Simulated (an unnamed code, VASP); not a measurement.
**B16O23 (V_O1) in two plane-wave programs**

One calculation is typed for both programs; each brings its own data sets. How far apart do they land? The cell is taken from a series of runs on this material, whose earlier steps may have relaxed, scaled, displaced or heated it; both programs get it as it stands.

Main program and level: unnamed code; plane waves, with VASP 6.6.1 beside it; PBE0 form with 32.9 % exact exchange.

## 1. Starting point

The cell holds 39 atoms: 16 B and 23 O. Cell: a = 6.203 Å, b = 8.851 Å, c = 9.090 Å, α = 40.4°, β = 67.7°, γ = 71.9°. It derives from B2O3 (B2O3 (Cmc2_1)). Nearest the centre at fractional (0.622, 0.378, 0.622): B10 at 1.17 Å, B8 at 1.19 Å, O35 at 2.19 Å, O30 at 2.20 Å, O28 at 2.36 Å, O34 at 2.37 Å, O37 at 2.38 Å, O25 at 2.39 Å.

As a file:

```xyz
39
Lattice="0.0000 -4.6243 -4.1344 7.8261 0.0000 -4.1344 7.8261 -4.6243 0.0000" Properties=species:S:1:pos:R:3 pbc="T T T"
B     5.2381   -1.5804   -1.7678
B     9.1056   -3.8988   -1.7934
B     9.1061   -3.8953   -5.9237
B    13.0270   -6.2115   -5.9240
B     6.5304   -0.7541   -3.8638
B    10.4403   -3.0544   -3.8561
B     2.5725   -3.0391   -3.8618
B     6.7566   -5.3343   -3.8384
B     5.1974   -3.0542   -3.8561
B     8.8809   -5.3344   -3.8384
B     9.1072   -5.3785   -7.9983
B    13.0651   -7.6633   -7.9962
B     2.6108   -1.5874   -1.7896
B     6.5321   -3.8986   -1.7934
B     6.5318   -3.8952   -5.9237
B    10.3996   -6.2048   -5.9023
O     3.9192   -1.1857   -1.9885
O     7.8189   -3.4529   -2.0442
O     7.8189   -3.4933   -6.2349
O    11.7185   -5.8099   -6.1228
O     7.8188   -1.1520   -4.1328
O    11.7502   -3.3753   -4.1576
O     3.8875   -3.3752   -4.1576
O     2.2714   -2.9259   -2.4017
O     6.2394   -5.2430   -2.4184
O     6.1885   -5.2344   -6.5468
O    10.1008   -7.5564   -6.5425
O     9.4110   -4.0381   -4.4708
O     5.5665   -1.7278   -4.4776
O     5.7371   -6.3579   -4.4811
O     1.6345   -4.0519   -4.4797
O    10.0713   -1.7279   -4.4776
O    14.0032   -4.0517   -4.4797
O     6.2268   -4.0380   -4.4708
O     9.9004   -6.3580   -4.4811
O     5.5369   -2.9320   -2.4081
O     9.3983   -5.2431   -2.4184
O     9.4492   -5.2346   -6.5469
O    13.3663   -7.5501   -6.5361
```

## 2. VASP: single point, PBE0 form with 32.9 % exact exchange

A single point takes one fixed geometry, so differences don't come from the geometry; what else differs is listed under the comparison.

Lines of VASP's logs that name or quote its potential files are left out.

The run reads the wave functions of an earlier VASP run, which isn't shown here.

Contents of INCAR:

```
SYSTEM = B16O23
PREC = Accurate
ENCUT = 520
EDIFF = 1E-06
NELM = 100
ISMEAR = 0
SIGMA = 0.01
LREAL = Auto
ALGO = Normal
LHFCALC = .TRUE.
AEXX = 0.329
GGA = PE
LASPH = .TRUE.
NBANDS = 120
PRECFOCK = Fast
LORBIT = 11
LWAVE = .FALSE.
LCHARG = .FALSE.
ISIF = 2
```

Contents of POSCAR:

```
B16O23
1.0
    0.0000000000     -4.6242502893     -4.1344052200
    7.8261365242      0.0000000000     -4.1344052200
    7.8261365242     -4.6242502893      0.0000000000
B O
16 23
Direct
    0.0500237858      0.3775707729      0.2917428201
    0.0567059770      0.3770753991      0.7864089132
    0.5558015961      0.8769775901      0.2865682557
    0.5557748753      0.8770828674      0.7874632072
    0.1315978357      0.8029600651      0.0314802465
    0.1295894877      0.8031044270      0.5309218978
    0.6312831902      0.3027919553      0.0259201892
    0.6092975291      0.3190989787      0.5442449818
    0.4645270595      0.4681636477      0.1959505698
    0.4735933254      0.4548088236      0.6799692318
    0.9669910286      0.9675802294      0.1961157469
    0.9609117156      0.9731450336      0.6962776532
    0.2212686777      0.2115978851      0.1220066400
    0.2210935989      0.2126735124      0.6219801672
    0.7202513761      0.7125209132      0.1220921918
    0.7202881661      0.7073151617      0.6215162827
    0.1182894228      0.3626647820      0.1381145424
    0.1210257197      0.3734094695      0.6256631471
    0.6322112542      0.8758532830      0.1232266187
    0.6199946806      0.8609534738      0.6364035340
    0.1248353102      0.8747721284      0.1242945148
    0.1170622485      0.8885437223      0.6128598330
    0.6193827264      0.3862330809      0.1105057990
    0.4617071693      0.1192052632      0.1710316728
    0.4607406243      0.1241969887      0.6730573036
    0.9623482369      0.6211527675      0.1696001089
    0.9629386910      0.6195072137      0.6711477820
    0.3760481433      0.7053158394      0.4971886905
    0.3726824108      0.7103213379      0.0009471494
    0.8628328740      0.2210121889      0.5120624325
    0.8754511758      0.2080726767      0.0007805196
    0.0848932033      0.9981120642      0.2887653731
    0.0852129066      0.9983056680      0.7909829782
    0.5794703855      0.5018919112      0.2937456832
    0.5968667517      0.4869886394      0.7780602611
    0.2544987012      0.3279440074      0.3795492668
    0.2589449894      0.3260014614      0.8748812436
    0.7540560391      0.8294598977      0.3779309048
    0.7528517650      0.8280475655      0.8798591971
```

Contents of KPOINTS:

```
Automatic mesh
0
Gamma
1 1 1
0 0 0
```

Potentials, in the order of the species: B and O (PBE family, release 64).

Command:

```bash
$ export OMP_NUM_THREADS=3
$ mpirun -np 1 vasp_gam
```

Numbers of over 12 decimals in the logs are rounded to 6 here.

What it wrote:

```text
[banner, memory and clock lines left out]
running    1 mpi-ranks, on    1 nodes
[...]
Offloading initialized ...    1 GPUs detected
[...]
LDA part: xc-table for (Slater+PW92), standard interpolation
 found WAVECAR, reading the header
 POSCAR, INCAR and KPOINTS ok, starting setup
[...]
reading WAVECAR
 the WAVECAR file was read successfully
 initial charge from wavefunction
 entering main loop
       N       E                     dE             d eps       ncg     rms          rms(c)
DAV:   1    -0.419748024610E+03   -0.41975E+03   -0.85077E+00   280   0.121E+01    0.227E+00
DAV:   2    -0.419856790029E+03   -0.10877E+00   -0.33852E-01   288   0.184E+00    0.157E+00
DAV:   3    -0.419819846049E+03    0.36944E-01   -0.31009E-02   264   0.588E-01    0.901E-01
DAV:   4    -0.419811024634E+03    0.88214E-02   -0.19323E-02   288   0.414E-01    0.527E-01
[...]
DAV:   9    -0.419808539987E+03    0.14423E-04   -0.10190E-05   280   0.141E-02    0.305E-02
DAV:  10    -0.419808535991E+03    0.39968E-05   -0.29209E-06   232   0.681E-03    0.182E-02
DAV:  11    -0.419808535021E+03    0.96943E-06   -0.95358E-07   184   0.435E-03
   1 F= -.41980854E+03 E0= -.41980854E+03  d E =-.187922E-13
```

From OUTCAR (step 2):

```text
  Total      -32.8129978    -14.3550538     -8.5618061      0.0336123     -0.2155681      0.0264851
  in kB     -175.6809633    -76.8570335    -45.8399549      0.1799604     -1.1541530      0.1418016
  external PRESSURE =     -99.4593173 kB  Pullay stress =       0.0000000 kB

 POSITION                                       TOTAL-FORCE (eV/Angst)
 -----------------------------------------------------------------------------------
      5.23814     -1.58041     -1.76785         0.000645      0.002158     -0.000812
      9.10559     -3.89877     -1.79343         0.009482     -0.001478     -0.004799
      9.10607     -3.89533     -5.92369         0.008407      0.018142     -0.001620
     13.02696     -6.21147     -5.92401        -0.002740     -0.003660      0.027529
      6.53044     -0.75411     -3.86384         0.003404     -0.016713     -0.009873
     10.44027     -3.05437     -3.85613         0.008501      0.016388      0.001549
      2.57255     -3.03907     -3.86185        -0.010247     -0.015890      0.003962
      6.75665     -5.33427     -3.83837        -0.062815      0.031380      0.057203
      5.19745     -3.05421     -3.85612        -0.009777      0.015093      0.000393
      8.88093     -5.33436     -3.83839         0.064444      0.030494      0.056982
      9.10724     -5.37850     -7.99830        -0.002440     -0.016538     -0.008592
     13.06513     -7.66326     -7.99617         0.009668     -0.015724      0.003230
      2.61083     -1.58739     -1.78965         0.002155     -0.002958      0.029142
      6.53211     -3.89858     -1.79337        -0.006818     -0.002723     -0.005144
[...]
-----------------------------------------------------------------------------------
    total drift:                                0.001680      0.007785      0.010813

  FREE ENERGIE OF THE ION-ELECTRON SYSTEM (eV)
  ---------------------------------------------------
  free  energy   TOTEN  =      -419.8085350211 eV

  energy  without entropy=     -419.8085350211  energy(sigma->0) =     -419.80853502

[... 3 further parts left out ...]
[key lines of the parts left out:]
E-fermi :   1.4236
```

The k-mesh is coarse for unscreened exact exchange, which converges slowly with it.

(Continued in part 2 of 2.)

[Lines on the potential files, build, host, timing and source positions are cut from VASP's logs without a mark.]

[Logs are printed without paths, hosts, clocks, repeated set-up lines and the standing remarks that a program may print on its own settings, such as how far it seeks lower states.]

[Hosts, paths, dates, database ids (printed as entryN), source tags and the programs' standing remarks are cut or masked in the printed files.]

[VASP runs that did not converge can be left out without a line of their own.]
